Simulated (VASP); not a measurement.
# KNaCl2 (R-3m) in VASP: notebook

KNaCl2 is run at these levels: PBEsol; tasks: single point.

All numbers are computed with VASP 6.6.1; they aren't measurements. Logs are shortened: lines on timing, memory, paths and dates and some standing lists are left out, and cuts for length are marked.

## 1. The cell of the first run

It takes space group R-3m (No. 166, trigonal). The conventional cell has a = 4.047 Å, b = 4.047 Å, c = 20.223 Å, α = 90.00°, β = 90.00°, γ = 120.00°. K (site symmetry -3m) has 6 Cl at 3.00 Å and 6 K at 4.05 Å and 6 Na at 4.10 Å within 4.2 Å. Within 3.7 Å of Na (site symmetry -3m) lie 6 Cl at 2.77 Å. Within 3.8 Å of Cl (site symmetry 3m) lie 3 Na at 2.77 Å and 3 K at 3.00 Å and 3 Cl at 3.79 Å.

## 2. Single point, PBEsol (strain -0.030 along x and y, -0.030 along z)

The input, INCAR:

```
SYSTEM = KNaCl2
PREC     = Accurate       ! precision mode
ENCUT    = 520            ! plane-wave cutoff, eV
EDIFF    = 1E-6           ! SCF threshold, eV
ISMEAR   = 0              ! smearing method
SIGMA    = 0.05           ! smearing width, eV
LREAL    = .False.        ! projectors in reciprocal space
LASPH    = .True.         ! aspherical terms in the spheres
NELM     = 80             ! most SCF steps
ALGO     = Normal         ! electronic algorithm
ISIF     = 2              ! what is computed and relaxed
LWAVE    = .False.        ! write WAVECAR
LCHARG   = .False.        ! write CHGCAR
GGA      = PS             ! functional
NBANDS   = 23             ! bands
```

The input, KPOINTS:

```
regular mesh
0
Gamma
  6 6 6
  0 0 0
```

The input, POSCAR:

```
KNaCl2
1.0
    2.0237308354      1.1684015426      6.7410042436
   -2.0237308354      1.1684015426      6.7410042436
    0.0000000000     -2.3368030852      6.7410042436
K Na Cl
1 1 2
Direct
    0.5000000000      0.5000000000      0.5000000000
    0.0000000000      0.0000000000      0.0000000000
    0.7404658000      0.7404658000      0.7404658000
    0.2595342000      0.2595342000      0.2595342000
```

Potentials or basis: VASP PAW PBE potentials, release 64 (K_sv, Na_pv, Cl).

On the command line:

```console
$ cat potpaw_PBE.64/K_sv/POTCAR potpaw_PBE.64/Na_pv/POTCAR potpaw_PBE.64/Cl/POTCAR > POTCAR
$ mpirun -np 1 vasp_std > vasp.out
```

OUTCAR:

```text
SYSTEM = KNaCl2
   PREC = Accurate
   ENCUT = 520
   EDIFF = 1E-6
   ISMEAR = 0
   LREAL = .False.
   LASPH = .True.
   NELM = 80
   ISIF = 2
   GGA = PS

 ion  position               nearest neighbor table
   1  0.500  0.500  0.500-   4 3.00   4 3.00   3 3.00   3 3.00   4 3.00   3 3.00
   2  0.000  0.000  0.000-
   3  0.740  0.740  0.740-   1 3.00   1 3.00   1 3.00
   4  0.260  0.260  0.260-   1 3.00   1 3.00   1 3.00

  LATTYP: Found a trigonal (rhomboedric) cell.
 ALAT       =     7.1345488204
 COS(alpha) =     0.8390828006

  Lattice vectors:

 A1 = (   2.0237308354,   1.1684015426,   6.7410042436)
 A2 = (  -2.0237308354,   1.1684015426,   6.7410042436)
 A3 = (   0.0000000000,  -2.3368030852,   6.7410042436)

Analysis of symmetry for initial positions (statically):
=====================================================================
 Subroutine PRICEL returns:
 Original cell was already a primitive cell.

 Routine SETGRP: Setting up the symmetry group for a
 trigonal (rhombohedral) supercell.

 Subroutine GETGRP returns: Found 12 space group operations
 (whereof 12 operations were pure point group operations)
 out of a pool of 12 trial point group operations.

The static configuration has the point symmetry D_3d.

Analysis of symmetry for dynamics (positions and initial velocities):
=====================================================================
 Subroutine PRICEL returns:
 Original cell was already a primitive cell.

 Routine SETGRP: Setting up the symmetry group for a
 trigonal (rhombohedral) supercell.

 Subroutine GETGRP returns: Found 12 space group operations
 (whereof 12 operations were pure point group operations)
 out of a pool of 12 trial point group operations.

The dynamic configuration has the point symmetry D_3d.

 Subroutine INISYM returns: Found 12 space group operations
 (whereof 12 operations are pure point group operations),
 and found     1 'primitive' translations

----------------------------------------------------------------------------------------

                                     Primitive cell

  volume of cell :      95.6358

  direct lattice vectors                    reciprocal lattice vectors
[... 80 lines left out ...]
   NGXF,Y,Z  is equivalent  to a cutoff of  25.17, 25.17, 25.17 a.u.
 SYSTEM =  KNaCl2
   PREC   = accura    normal or accurate (medium, high low for compatibility)
   ISTART =      0    job   : 0-new  1-cont  2-samecut
   ICHARG =      2    charge: 1-file 2-atom 10-const
   ISPIN  =      1    spin polarized calculation?
   LNONCOLLINEAR =      F non collinear calculations
   LSORBIT =      F    spin-orbit coupling
   LASPH  =      T    aspherical Exc in radial PAW
   ENCUT  =  520.0 eV  38.22 Ry    6.18 a.u.  13.27 13.27 13.27*2*pi/ulx,y,z
   NELM   =     80;   NELMIN=  2; NELMDL= -5     # of ELM steps
   EDIFF  = 0.1E-05   stopping-criterion for ELM
   LREAL  =      F    real-space projection
[... 7 lines left out ...]
   TEBEG  =    0.0;   TEEND  =   0.0 temperature during run
   PSTRESS=    0.0 pullay stress
   NELECT =      30.0000    total number of electrons
   NUPDOWN=      -1.0000    fix difference up-down
   EMIN   =  10.00;   EMAX   =-10.00  energy-range for DOS
   EFERMI =   0.00;   METHOD = LEGACY
   ISMEAR =     0;   SIGMA  =   0.05  broadening in eV -4-tet -1-fermi 0-gaus
   EFERMI_NEDOS =   21; number of points for ismear=-14 and -15
   IALGO  =     38    algorithm
   IMIX   =      4    mixing-type and parameters
     AMIX     =   0.40;   BMIX     =  1.00
     AMIX_MAG =   1.60;   BMIX_MAG =  1.00
  volume/ion in A,a.u.               =      23.91       161.35
  Fermi-wavevector in a.u.,A,eV,Ry     =   1.112351  2.102038 16.834812  1.237324
  Thomas-Fermi vector in A             =   2.248924
   LORBIT       =      0    0 simple, 1 ext, 2 COOP (PROOUT), +10 PAW based schemes
   GGA     = PS    functional components
   LHFCALC =     F    Hartree Fock is set to
   AEXX    =    0.0000 exact exchange contribution
   IVDW    =     0    specifies the selected vdW correction
   LEPSILON=     F    determine dielectric tensor
   LRPA    =     F    only Hartree local field effects (RPA)
 non-spin polarized calculation
 Gauss-broadening in eV      SIGMA  =   0.05
  energy-cutoff  :      520.00
  volume of cell :       95.64
 maximum number of plane-waves:      2612
 NGX is ok and might be reduce to    54
   NGX = 27   NGY = 27   NGZ = 27

 number of electron      29.9999994 magnetization

 Free energy of the ion-electron system (eV)
  ---------------------------------------------------
  ext. energy  EPLUGINS =         0.00000000
  ---------------------------------------------------
  free energy    TOTEN  =       -13.90021271 eV

  energy without entropy =      -13.90021271  energy(sigma->0) =      -13.90021271

 E-fermi :  -0.4933     XC(G=0):  -8.4991

 val. band max:       -0.8046474018   @ k =   0.0000   0.0000   0.0000
 cond. band min:       4.4631296111   @ k =   0.0000   0.0000   0.0000
 fundamental gap:      5.2677770129
 Fermi energy:        -0.4932676861

 k-point     1 :       0.0000    0.0000    0.0000
  band No.  band energies     occupation
      1     -27.7502      2.00000
      2     -21.2993      2.00000
      3     -21.2680      2.00000
      4     -21.2680      2.00000
      5     -13.3709      2.00000
      6     -13.3350      2.00000
[... 613 lines left out ...]
     22      10.0604      0.00000
     23      10.5431      0.00000

 [... further k-points ...]

------------------------ aborting loop because EDIFF is reached ----------------------------------------

  FORCE on cell =-STRESS in cart. coord.  units (eV):
  Direction    XX          YY          ZZ          XY          YZ          ZX
  --------------------------------------------------------------------------------------
  -------------------------------------------------------------------------------------
  Total        1.3408890      1.3408890      1.3347436     -0.0000000     -0.0000000      0.0000000
  in kB       22.4637724     22.4637724     22.3608196     -0.0000000     -0.0000000      0.0000000
  external PRESSURE =      22.4294548 kB  Pullay stress =       0.0000000 kB

 VOLUME and BASIS-vectors are now :
 -----------------------------------------------------------------------------
  energy-cutoff  :      520.00
  volume of cell :       95.64
      direct lattice vectors                 reciprocal lattice vectors
     2.023730835  1.168401543  6.741004244     0.247068430  0.142645024  0.049448616
    -2.023730835  1.168401543  6.741004244    -0.247068430  0.142645024  0.049448616
     0.000000000 -2.336803085  6.741004244     0.000000000 -0.285290049  0.049448616

 POSITION                                       TOTAL-FORCE (eV/Angst)
 -----------------------------------------------------------------------------------
      0.00000      0.00000     10.11151         0.000000      0.000000     -0.000000
      0.00000      0.00000      0.00000         0.000000      0.000000     -0.000000
      0.00000      0.00000     14.97445         0.000000      0.000000      0.007502
      0.00000      0.00000      5.24856         0.000000     -0.000000     -0.007502
 -----------------------------------------------------------------------------------
    total drift:                               -0.000000     -0.000000      0.000000

  FREE ENERGIE OF THE ION-ELECTRON SYSTEM (eV)
  ---------------------------------------------------
  free  energy   TOTEN  =       -13.9002127113 eV

  energy  without entropy=      -13.9002127113  energy(sigma->0) =      -13.90021271
```

OSZICAR:

```text
N       E                     dE             d eps       ncg     rms          rms(c)
DAV:   1     0.256691902161E+03    0.25669E+03   -0.14065E+04  1504   0.125E+03
DAV:   2     0.108116224229E+02   -0.24588E+03   -0.22844E+03  1599   0.336E+02
DAV:   3    -0.133472203668E+02   -0.24159E+02   -0.23935E+02  2238   0.994E+01
DAV:   4    -0.142619210712E+02   -0.91470E+00   -0.91248E+00  2246   0.165E+01
DAV:   5    -0.142848190140E+02   -0.22898E-01   -0.22895E-01  2132   0.226E+00    0.476E+00
DAV:   6    -0.139118734166E+02    0.37295E+00   -0.67602E-01  1858   0.442E+00    0.374E+00
DAV:   7    -0.138892605669E+02    0.22613E-01   -0.21318E-01  2146   0.236E+00    0.204E+00
DAV:   8    -0.138996038493E+02   -0.10343E-01   -0.29712E-02  1861   0.115E+00    0.295E-01
DAV:   9    -0.138995738373E+02    0.30012E-04   -0.24798E-03  2219   0.299E-01    0.102E-01
DAV:  10    -0.139001700243E+02   -0.59619E-03   -0.67198E-04  1808   0.144E-01    0.550E-02
DAV:  11    -0.139002094066E+02   -0.39382E-04   -0.75719E-05  2100   0.523E-02    0.648E-03
DAV:  12    -0.139002117523E+02   -0.23457E-05   -0.36428E-06  1770   0.114E-02    0.575E-03
DAV:  13    -0.139002127113E+02   -0.95899E-06   -0.10889E-06  1629   0.598E-03
   1 F= -.13900213E+02 E0= -.13900213E+02  d E =-.193934E-20
```

It took 88 s on 1 thread of Intel Xeon 6975P-C (Granite Rapids), shared host; peak memory 0.42 GiB.

What came out:

```yaml
Free_energy: -13.9002 eV
Pressure: 2.2 GPa
Largest_force: 0.008 eV/Å
Band_gap_on_the_k_mesh: 5.27 eV
```

Forces on the atoms (eV/Å):
```
K    0.000  0.000  0.000
Na   0.000  0.000  0.000
Cl   0.000  0.000  0.008
Cl   0.000  0.000 -0.008
```

Levels at points of the mesh, in eV from the valence-band top:
| k point | band 13 | band 14 | band 15 | band 16 | band 17 | band 18 |
| --- | --- | --- | --- | --- | --- | --- |
| (0.00, 0.00, 0.00) | -0.02 | -0.02 | 0.00 | 5.27 | 7.41 | 8.07 |
| (0.50, 0.00, 0.00) | -0.65 | -0.40 | -0.25 | 6.97 | 8.19 | 8.64 |
| (0.50, 0.50, 0.00) | -0.45 | -0.44 | -0.38 | 6.54 | 7.53 | 8.18 |
| (0.50, 0.50, 0.50) | -0.23 | -0.20 | -0.20 | 6.66 | 6.74 | 7.48 |

Caveat: the cell differs from its parent crystal (strain -0.030 along x and y, -0.030 along z); the PAW data sets were made with another functional, which shifts forces and pressure a little.

## 3. Single point, PBEsol (strain -0.030 along x and y, -0.015 along z)

The input, INCAR:

```
SYSTEM = KNaCl2
  PREC = Accurate
  ENCUT = 520
  EDIFF = 1E-6
  ISMEAR = 0
  SIGMA = 0.05
  LREAL = .False.
  LASPH = .True.
  NELM = 60
  ALGO = Normal
  ISIF = 2
  LWAVE = .False.
  LCHARG = .False.
  GGA = PS
  NBANDS = 23
```

The input, KPOINTS:

```
Automatic mesh
0
Gamma
  6 6 6
  0 0 0
```

The input, POSCAR:

```
KNaCl2
1.0
    2.0237308354      1.1684015426      6.8452465772
   -2.0237308354      1.1684015426      6.8452465772
    0.0000000000     -2.3368030852      6.8452465772
K Na Cl
1 1 2
Direct
    0.5000000000      0.5000000000      0.5000000000
    0.0000000000      0.0000000000      0.0000000000
    0.7404658000      0.7404658000      0.7404658000
    0.2595342000      0.2595342000      0.2595342000
```

Potentials or basis: VASP PAW PBE potentials, release 64 (K_sv, Na_pv, Cl).

On the command line:

```console
$ cat potpaw_PBE.64/K_sv/POTCAR potpaw_PBE.64/Na_pv/POTCAR potpaw_PBE.64/Cl/POTCAR > POTCAR
$ mpirun -np 1 vasp_std > vasp.out
```

OUTCAR:

```text
SYSTEM = KNaCl2
   PREC = Accurate
   ENCUT = 520
   EDIFF = 1E-6
   ISMEAR = 0
   LREAL = .False.
   LASPH = .True.
   NELM = 60
   ISIF = 2
   GGA = PS

 ion  position               nearest neighbor table
   1  0.500  0.500  0.500-   4 3.02   4 3.02   3 3.02   3 3.02   4 3.02   3 3.02
   2  0.000  0.000  0.000-
   3  0.740  0.740  0.740-   1 3.02   1 3.02   1 3.02
   4  0.260  0.260  0.260-   1 3.02   1 3.02   1 3.02

  LATTYP: Found a trigonal (rhomboedric) cell.
 ALAT       =     7.2331216886
 COS(alpha) =     0.8434388688

  Lattice vectors:

 A1 = (   2.0237308354,   1.1684015426,   6.8452465772)
 A2 = (  -2.0237308354,   1.1684015426,   6.8452465772)
 A3 = (   0.0000000000,  -2.3368030852,   6.8452465772)

Analysis of symmetry for initial positions (statically):
=====================================================================
 Subroutine PRICEL returns:
 Original cell was already a primitive cell.

 Routine SETGRP: Setting up the symmetry group for a
 trigonal (rhombohedral) supercell.

 Subroutine GETGRP returns: Found 12 space group operations
 (whereof 12 operations were pure point group operations)
 out of a pool of 12 trial point group operations.

The static configuration has the point symmetry D_3d.

Analysis of symmetry for dynamics (positions and initial velocities):
=====================================================================
 Subroutine PRICEL returns:
 Original cell was already a primitive cell.

 Routine SETGRP: Setting up the symmetry group for a
 trigonal (rhombohedral) supercell.

 Subroutine GETGRP returns: Found 12 space group operations
 (whereof 12 operations were pure point group operations)
 out of a pool of 12 trial point group operations.

The dynamic configuration has the point symmetry D_3d.
[... 118 lines left out ...]
   ISMEAR =     0;   SIGMA  =   0.05  broadening in eV -4-tet -1-fermi 0-gaus
   EFERMI_NEDOS =   21; number of points for ismear=-14 and -15
   IALGO  =     38    algorithm
   IMIX   =      4    mixing-type and parameters
     AMIX     =   0.40;   BMIX     =  1.00
     AMIX_MAG =   1.60;   BMIX_MAG =  1.00
  volume/ion in A,a.u.               =      24.28       163.84
  Fermi-wavevector in a.u.,A,eV,Ry     =   1.106675  2.091313 16.663463  1.224730
  Thomas-Fermi vector in A             =   2.243179
   LORBIT       =      0    0 simple, 1 ext, 2 COOP (PROOUT), +10 PAW based schemes
   GGA     = PS    functional components
   LHFCALC =     F    Hartree Fock is set to
   AEXX    =    0.0000 exact exchange contribution
   IVDW    =     0    specifies the selected vdW correction
   LEPSILON=     F    determine dielectric tensor
   LRPA    =     F    only Hartree local field effects (RPA)
 non-spin polarized calculation
 Gauss-broadening in eV      SIGMA  =   0.05
  energy-cutoff  :      520.00
  volume of cell :       97.11
 maximum number of plane-waves:      2639
 NGX is ok and might be reduce to    54
   NGX = 27   NGY = 27   NGZ = 27

 number of electron      29.9999999 magnetization

 Free energy of the ion-electron system (eV)
  ---------------------------------------------------
  ext. energy  EPLUGINS =         0.00000000
  ---------------------------------------------------
  free energy    TOTEN  =       -13.91791842 eV

  energy without entropy =      -13.91791842  energy(sigma->0) =      -13.91791842

 E-fermi :  -0.6432     XC(G=0):  -8.4300

 val. band max:       -0.8849699485   @ k =   0.0000   0.0000   0.0000
 cond. band min:       4.3171710987   @ k =   0.0000   0.0000   0.0000
 fundamental gap:      5.2021410471
 Fermi energy:        -0.6432047612

 k-point     1 :       0.0000    0.0000    0.0000
  band No.  band energies     occupation
      1     -27.8845      2.00000
      2     -21.3931      2.00000
      3     -21.3649      2.00000
      4     -21.3649      2.00000
      5     -13.4211      2.00000
      6     -13.3989      2.00000
[... 613 lines left out ...]
     22       9.9088      0.00000
     23      10.3663      0.00000

 [... further k-points ...]

------------------------ aborting loop because EDIFF is reached ----------------------------------------

  FORCE on cell =-STRESS in cart. coord.  units (eV):
  Direction    XX          YY          ZZ          XY          YZ          ZX
  --------------------------------------------------------------------------------------
  -------------------------------------------------------------------------------------
  Total        1.1182949      1.1182949      0.9157580      0.0000000      0.0000000      0.0000000
  in kB       18.4493778     18.4493778     15.1079683      0.0000000      0.0000000      0.0000000
  external PRESSURE =      17.3355746 kB  Pullay stress =       0.0000000 kB

 VOLUME and BASIS-vectors are now :
 -----------------------------------------------------------------------------
  energy-cutoff  :      520.00
  volume of cell :       97.11
      direct lattice vectors                 reciprocal lattice vectors
     2.023730835  1.168401543  6.845246577     0.247068430  0.142645024  0.048695592
    -2.023730835  1.168401543  6.845246577    -0.247068430  0.142645024  0.048695592
     0.000000000 -2.336803085  6.845246577     0.000000000 -0.285290049  0.048695592

 POSITION                                       TOTAL-FORCE (eV/Angst)
 -----------------------------------------------------------------------------------
      0.00000      0.00000     10.26787        -0.000000      0.000000      0.000000
      0.00000      0.00000      0.00000         0.000000      0.000000      0.000000
      0.00000      0.00000     15.20601         0.000000      0.000000      0.021755
      0.00000      0.00000      5.32973         0.000000      0.000000     -0.021755
 -----------------------------------------------------------------------------------
    total drift:                               -0.000000     -0.000000      0.000000

  FREE ENERGIE OF THE ION-ELECTRON SYSTEM (eV)
  ---------------------------------------------------
  free  energy   TOTEN  =       -13.9179184202 eV

  energy  without entropy=      -13.9179184202  energy(sigma->0) =      -13.91791842
```

stdout:

```text
POSCAR found type information on POSCAR K NaCl
 POSCAR found :  3 types and       4 ions
 scaLAPACK will be used
 -----------------------------------------------------------------------------
|                                                                             |
|                                                                             |
|     You enforced a specific xc type in the INCAR file but a different       |
|     I HOPE YOU KNOW WHAT YOU ARE DOING!                                     |
|                                                                             |
 -----------------------------------------------------------------------------

 LDA part: xc-table for (Slater+PW92), standard interpolation
 POSCAR, INCAR and KPOINTS ok, starting setup
 FFT: planning ... GRIDC
 FFT: planning ... GRID_SOFT
 FFT: planning ... GRID
 WAVECAR not read
 entering main loop
```

Run time: 97 s. Hardware: 1 thread of Intel Xeon 6975P-C (Granite Rapids), shared host; peak memory 0.41 GiB.

What came out:

- Free energy: -13.9179 eV
- Pressure: 1.7 GPa
- Largest force: 0.022 eV/Å
- Band gap on the k mesh: 5.20 eV

Forces on the atoms (eV/Å):
```
K    0.000  0.000  0.000
Na   0.000  0.000  0.000
Cl   0.000  0.000  0.022
Cl   0.000  0.000 -0.022
```

Levels at points of the mesh, in eV from the valence-band top:
| k point | band 13 | band 14 | band 15 | band 16 | band 17 | band 18 |
| --- | --- | --- | --- | --- | --- | --- |
| (0.00, 0.00, 0.00) | -0.03 | 0.00 | 0.00 | 5.20 | 7.40 | 7.98 |
| (0.50, 0.00, 0.00) | -0.61 | -0.40 | -0.24 | 6.95 | 8.17 | 8.54 |
| (0.50, 0.50, 0.00) | -0.47 | -0.46 | -0.36 | 6.55 | 7.49 | 8.12 |
| (0.50, 0.50, 0.50) | -0.20 | -0.17 | -0.17 | 6.58 | 6.67 | 7.43 |

Caveat: the cell differs from its parent crystal (strain -0.030 along x and y, -0.015 along z); the PAW data sets were made with another functional, which shifts forces and pressure a little.

(Part 1 of 2 ends here.)
